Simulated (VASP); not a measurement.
# BaTe in VASP: notebook

The runs below take BaTe through single point, molecular dynamics, with PBE.

Everything below comes from runs of VASP 6.6.1. Logs are shortened: lines on timing, memory, paths and dates and some standing lists are left out, and cuts for length are marked.

## (1) The cell of the first run

The typed cell holds 8 atoms: a = 9.645 Å, b = 9.645 Å, c = 4.822 Å, α = 60.00°, β = 60.00°, γ = 60.00°.

## (2) Single point, PBE

File INCAR:

```
SYSTEM = BaTe
PREC     = Accurate       ! precision mode
ENCUT    = 400            ! plane-wave cutoff, eV
EDIFF    = 1E-6           ! SCF threshold, eV
ISMEAR   = 0              ! smearing method
SIGMA    = 0.15           ! smearing width, eV
LREAL    = .FALSE.        ! projectors in reciprocal space
LASPH    = .TRUE.         ! aspherical terms in the spheres
NELM     = 120            ! most SCF steps
ALGO     = Normal         ! electronic algorithm
ISIF     = 2              ! what is computed and relaxed
LWAVE    = .FALSE.        ! write WAVECAR
LCHARG   = .FALSE.        ! write CHGCAR
GGA      = PE             ! functional
NBANDS   = 42             ! bands
GGA_COMPAT= .FALSE.
```

File KPOINTS:

```
regular mesh
0
G
  2 2 2
  0 0 0
```

File POSCAR:

```
BaTe
1.0
    0.0000000000      6.8200000000      6.8200000000
    6.8200000000      0.0000000000      6.8200000000
    3.4100000000      3.4100000000      0.0000000000
Ba Te
4 4
Direct
   -0.0041131232      0.0012314516     -0.0001813783
    0.0047134164      0.4989947947     -0.0033400293
    0.5007521261     -0.0008786657      0.0003972141
    0.5026126833      0.4996873167      0.0015881232
    0.2471426686      0.2532239003      0.5017782991
    0.2484832845      0.7475629032      0.5096574780
    0.7512802786      0.2478251466      0.4988379765
    0.7474326979      0.7526068915      0.4903686217
```

Potentials or basis: VASP PAW PBE potentials, release 64 (Ba_sv, Te).

Started as:

```sh
$ cat potpaw_PBE.64/Ba_sv/POTCAR potpaw_PBE.64/Te/POTCAR > POTCAR
$ mpirun -np 1 vasp_std > vasp.out
```

OUTCAR:

```text
SYSTEM = BaTe
   PREC = Accurate
   ENCUT = 400
   EDIFF = 1E-6
   ISMEAR = 0
   LREAL = .FALSE.
   LASPH = .TRUE.
   NELM = 120
   ISIF = 2
   GGA = PE

 ion  position               nearest neighbor table
   1  0.996  0.001  1.000-   7 3.38   7 3.38   8 3.39   6 3.40   5 3.43   6 3.46
   2  0.005  0.499  0.997-   6 3.36   5 3.36   5 3.38   8 3.41   7 3.44   8 3.48
   3  0.501  0.999  0.000-   8 3.35   7 3.40   8 3.42   5 3.43   6 3.44   5 3.44
   4  0.503  0.500  0.002-   7 3.39   8 3.40   6 3.41   6 3.42   5 3.42   7 3.43
   5  0.247  0.253  0.502-   2 3.36   2 3.38   4 3.42   3 3.43   1 3.43   3 3.44
   6  0.248  0.748  0.510-   2 3.36   1 3.40   4 3.41   4 3.42   3 3.44   1 3.46
   7  0.751  0.248  0.499-   1 3.38   1 3.38   4 3.39   3 3.40   4 3.43   2 3.44
   8  0.747  0.753  0.490-   3 3.35   1 3.39   4 3.40   2 3.41   3 3.42   2 3.48

  LATTYP: Found a base centered orthorhombic cell.
 ALAT       =     9.6449364954
 B/A-ratio  =     1.4142135624
 C/A-ratio  =     0.5000000000

  Lattice vectors:

 A1 = (  -3.4100000000,   3.4100000000,  -6.8200000000)
 A2 = (  -3.4100000000,   3.4100000000,   6.8200000000)
 A3 = (   3.4100000000,   3.4100000000,   0.0000000000)

Analysis of symmetry for initial positions (statically):
=====================================================================
 Subroutine PRICEL returns:
 Original cell was already a primitive cell.

 Routine SETGRP: Setting up the symmetry group for a
 base centered orthorhombic supercell.

 Subroutine GETGRP returns: Found  1 space group operations
 (whereof  1 operations were pure point group operations)
 out of a pool of  8 trial point group operations.

The static configuration has the point symmetry C_1 .

Analysis of symmetry for dynamics (positions and initial velocities):
=====================================================================
 Subroutine PRICEL returns:
 Original cell was already a primitive cell.

 Routine SETGRP: Setting up the symmetry group for a
 base centered orthorhombic supercell.

 Subroutine GETGRP returns: Found  1 space group operations
 (whereof  1 operations were pure point group operations)
 out of a pool of  8 trial point group operations.

The dynamic configuration has the point symmetry C_1 .

 Subroutine INISYM returns: Found  1 space group operations
 (whereof  1 operations are pure point group operations),
 and found     1 'primitive' translations

----------------------------------------------------------------------------------------

                                     Primitive cell

  volume of cell :     317.2146

  direct lattice vectors                    reciprocal lattice vectors
     0.000000000  6.820000000  6.820000000    -0.073313783  0.073313783  0.073313783
     6.820000000  0.000000000  6.820000000     0.073313783 -0.073313783  0.073313783
     3.410000000  3.410000000  0.000000000     0.146627566  0.146627566 -0.146627566

  length of vectors
     9.644936495  9.644936495  4.822468248     0.126983197  0.126983197  0.253966394

  position of ions in fractional coordinates (direct lattice)
     0.995886877  0.001231452  0.999818622
     0.004713416  0.498994795  0.996659971
     0.500752126  0.999121334  0.000397214
     0.502612683  0.499687317  0.001588123
     0.247142669  0.253223900  0.501778299
     0.248483284  0.747562903  0.509657478
     0.751280279  0.247825147  0.498837976
     0.747432698  0.752606892  0.490368622

  ion indices of the primitive-cell ions
   primitive index   ion index
                 1           1
                 2           2
                 3           3
                 4           4
                 5           5
                 6           6
                 7           7
                 8           8

----------------------------------------------------------------------------------------

 KPOINTS: regular mesh

Automatic generation of k-mesh.
 Grid dimensions read from file:
 generate k-points for:    2    2    2

 Generating k-lattice:

  Cartesian coordinates                     Fractional coordinates (reciprocal lattice)
    -0.036656891  0.036656891  0.036656891     0.500000000  0.000000000  0.000000000
     0.036656891 -0.036656891  0.036656891     0.000000000  0.500000000  0.000000000
     0.073313783  0.073313783 -0.073313783     0.000000000  0.000000000  0.500000000

  Length of vectors
     0.063491599  0.063491599  0.126983197

  Shift w.r.t. Gamma in fractional coordinates (k-lattice)
     0.000000000  0.000000000  0.000000000

 Subroutine IBZKPT returns following result:
 ===========================================

 Found      8 irreducible k-points:

 Following reciprocal coordinates:
            Coordinates               Weight
  0.000000  0.000000  0.000000      1.000000
  0.500000  0.000000  0.000000      1.000000
  0.000000  0.500000  0.000000      1.000000
  0.500000  0.500000  0.000000      1.000000
  0.000000  0.000000  0.500000      1.000000
  0.500000  0.000000  0.500000      1.000000
  0.000000  0.500000  0.500000      1.000000
  0.500000  0.500000  0.500000      1.000000
   k-points           NKPTS =      8   k-points in BZ     NKDIM =      8   number of bands    NBANDS=     42
   number of dos      NEDOS =    301   number of ions     NIONS =      8
   total plane-waves  NPLWV = 131072
   dimension x,y,z NGX =    64 NGY =   64 NGZ =   32
   dimension x,y,z NGXF=   128 NGYF=  128 NGZF=   64
   ions per type =               4   4
   NGX,Y,Z   is equivalent  to a cutoff of  11.03, 11.03, 11.03 a.u.
   NGXF,Y,Z  is equivalent  to a cutoff of  22.06, 22.06, 22.06 a.u.
 SYSTEM =  BaTe
   PREC   = accura    normal or accurate (medium, high low for compatibility)
   ISTART =      0    job   : 0-new  1-cont  2-samecut
   ICHARG =      2    charge: 1-file 2-atom 10-const
   ISPIN  =      1    spin polarized calculation?
   LNONCOLLINEAR =      F non collinear calculations
   LSORBIT =      F    spin-orbit coupling
   LASPH  =      T    aspherical Exc in radial PAW
   ENCUT  =  400.0 eV  29.40 Ry    5.42 a.u.  15.73 15.73  7.86*2*pi/ulx,y,z
   NELM   =    120;   NELMIN=  2; NELMDL= -5     # of ELM steps
   EDIFF  = 0.1E-05   stopping-criterion for ELM
   LREAL  =      F    real-space projection
[... 7 lines left out ...]
   TEBEG  =    0.0;   TEEND  =   0.0 temperature during run
   PSTRESS=    0.0 pullay stress
   NELECT =      64.0000    total number of electrons
   NUPDOWN=      -1.0000    fix difference up-down
   EMIN   =  10.00;   EMAX   =-10.00  energy-range for DOS
   EFERMI =   0.00;   METHOD = LEGACY
   ISMEAR =     0;   SIGMA  =   0.15  broadening in eV -4-tet -1-fermi 0-gaus
   EFERMI_NEDOS =   21; number of points for ismear=-14 and -15
   IALGO  =     38    algorithm
   IMIX   =      4    mixing-type and parameters
     AMIX     =   0.40;   BMIX     =  1.00
     AMIX_MAG =   1.60;   BMIX_MAG =  1.00
  volume/ion in A,a.u.               =      39.65       267.58
  Fermi-wavevector in a.u.,A,eV,Ry     =   0.960175  1.814468 12.543704  0.921936
  Thomas-Fermi vector in A             =   2.089436
   LORBIT       =      0    0 simple, 1 ext, 2 COOP (PROOUT), +10 PAW based schemes
   GGA     = PE    functional components
   LHFCALC =     F    Hartree Fock is set to
   AEXX    =    0.0000 exact exchange contribution
   IVDW    =     0    specifies the selected vdW correction
   LEPSILON=     F    determine dielectric tensor
   LRPA    =     F    only Hartree local field effects (RPA)
 non-spin polarized calculation
 Gauss-broadening in eV      SIGMA  =   0.15
  energy-cutoff  :      400.00
  volume of cell :      317.21
 maximum number of plane-waves:      5824
 NGX is ok and might be reduce to    64
   NGX = 31   NGY = 31   NGZ = 15

 number of electron      64.0000001 magnetization

 Free energy of the ion-electron system (eV)
  ---------------------------------------------------
  ext. energy  EPLUGINS =         0.00000000
  ---------------------------------------------------
  free energy    TOTEN  =       -33.73574793 eV

  energy without entropy =      -33.73574793  energy(sigma->0) =      -33.73574793

 E-fermi :   3.4807     XC(G=0):  -8.5508

 val. band max:        2.8323089734   @ k =   0.0000   0.0000   0.0000
 cond. band min:       4.1317284333   @ k =   0.0000   0.0000   0.5000
 fundamental gap:      1.2994194599
 Fermi energy:         3.4807058638

 k-point     1 :       0.0000    0.0000    0.0000
  band No.  band energies     occupation
      1     -24.0545      2.00000
      2     -24.0370      2.00000
      3     -24.0258      2.00000
      4     -24.0120      2.00000
      5      -9.8197      2.00000
      6      -9.8191      2.00000
[... 34 lines left out ...]
     41       7.1114      0.00000
     42       7.3458      0.00000

 k-point     2 :       0.5000    0.0000    0.0000
  band No.  band energies     occupation
      1     -24.0504      2.00000
      2     -24.0366      2.00000
      3     -24.0296      2.00000
      4     -24.0128      2.00000
      5      -9.6396      2.00000
      6      -9.6258      2.00000
[... 34 lines left out ...]
     41       7.9920      0.00000
     42       8.0277      0.00000

 k-point     3 :       0.0000    0.5000    0.0000
  band No.  band energies     occupation
      1     -24.0472      2.00000
      2     -24.0436      2.00000
      3     -24.0240      2.00000
      4     -24.0145      2.00000
      5      -9.6344      2.00000
      6      -9.6314      2.00000
[... 177 lines left out ...]
      4     -24.0094      2.00000
      5      -9.6340      2.00000
      6      -9.6288      2.00000
[... 34 lines left out ...]
     41       8.2059      0.00000
     42       8.2082      0.00000

 k-point     8 :       0.5000    0.5000    0.5000
  band No.  band energies     occupation
      1     -24.0386      2.00000
      2     -24.0359      2.00000
      3     -24.0187      2.00000
      4     -24.0090      2.00000
      5      -9.6483      2.00000
      6      -9.6442      2.00000
[... 34 lines left out ...]
     41       7.2565      0.00000
     42       7.2741      0.00000

------------------------ aborting loop because EDIFF is reached ----------------------------------------

  FORCE on cell =-STRESS in cart. coord.  units (eV):
  Direction    XX          YY          ZZ          XY          YZ          ZX
  --------------------------------------------------------------------------------------
  -------------------------------------------------------------------------------------
  Total        9.3976565      9.5052192      8.3585265      0.9156111     -0.0052955      0.0054885
  in kB       47.4653867     48.0086610     42.2169820      4.6245397     -0.0267462      0.0277212
  external PRESSURE =      45.8970099 kB  Pullay stress =       0.0000000 kB

 VOLUME and BASIS-vectors are now :
 -----------------------------------------------------------------------------
  energy-cutoff  :      400.00
  volume of cell :      317.21
      direct lattice vectors                 reciprocal lattice vectors
     0.000000000  6.820000000  6.820000000    -0.073313783  0.073313783  0.073313783
     6.820000000  0.000000000  6.820000000     0.073313783 -0.073313783  0.073313783
     3.410000000  3.410000000  0.000000000     0.146627566  0.146627566 -0.146627566

 POSITION                                       TOTAL-FORCE (eV/Angst)
 -----------------------------------------------------------------------------------
      3.41778     10.20133      6.80035        -0.051986      0.151622      0.094338
      6.80175      3.43076      3.43529         0.063017     -0.116833     -0.124646
      6.81536      3.41648     10.22914         0.019081     -0.104193     -0.073144
      3.41328      3.43323      6.83569         0.011131     -0.066826     -0.037226
      3.43805      3.39658      3.41250        -0.128167      0.040663     -0.023273
      6.83631      3.43259      6.79304        -0.061959     -0.065174      0.148014
      3.39120      6.82477      6.81390         0.086970     -0.010659      0.039946
      6.80494      6.76965     10.23027         0.061913      0.171399     -0.024010
 -----------------------------------------------------------------------------------
    total drift:                                0.000036     -0.000163     -0.000014

  FREE ENERGIE OF THE ION-ELECTRON SYSTEM (eV)
  ---------------------------------------------------
  free  energy   TOTEN  =       -33.7357479322 eV

  energy  without entropy=      -33.7357479319  energy(sigma->0) =      -33.73574793
```

Run time: 70 s. Hardware: 1 thread of Intel Xeon Platinum 8488C (Sapphire Rapids), shared host; peak memory 0.35 GiB.

What came out:

* Free energy: -33.7357 eV
* Pressure: 4.6 GPa
* Largest force: 0.186 eV/Å
* Band gap on the k mesh: 1.30 eV

Forces in eV/Å, atoms in the order of the input:
```
Ba  -0.052  0.152  0.094
Ba   0.063 -0.117 -0.125
Ba   0.019 -0.104 -0.073
Ba   0.011 -0.067 -0.037
Te  -0.128  0.041 -0.023
Te  -0.062 -0.065  0.148
Te   0.087 -0.011  0.040
Te   0.062  0.171 -0.024
```

Levels at points of the mesh, in eV from the valence-band top:
```tsv
k point	band 30	band 31	band 32	band 33	band 34	band 35
(0.00, 0.00, 0.00)	-0.01	0.00	0.00	1.31	2.83	2.83
(0.50, 0.00, 0.00)	-0.81	-0.77	-0.77	2.57	2.60	3.08
(0.00, 0.50, 0.00)	-0.79	-0.78	-0.77	2.56	2.62	3.08
(0.50, 0.50, 0.00)	-0.34	-0.34	-0.33	1.89	1.92	3.80
(0.00, 0.00, 0.50)	-0.38	-0.38	-0.38	1.30	1.30	4.26
(0.50, 0.00, 0.50)	-0.91	-0.87	-0.87	2.55	2.56	2.60
(0.00, 0.50, 0.50)	-0.89	-0.89	-0.88	2.56	2.58	2.59
(0.50, 0.50, 0.50)	-0.99	-0.87	-0.83	3.48	3.48	3.51
```

Caveat: the k points lie up to 0.65 Å⁻¹ apart; spin-orbit coupling is left out, which moves the levels of the heavy elements. A k mesh can miss the band edges.

[end of part 1 of 2]
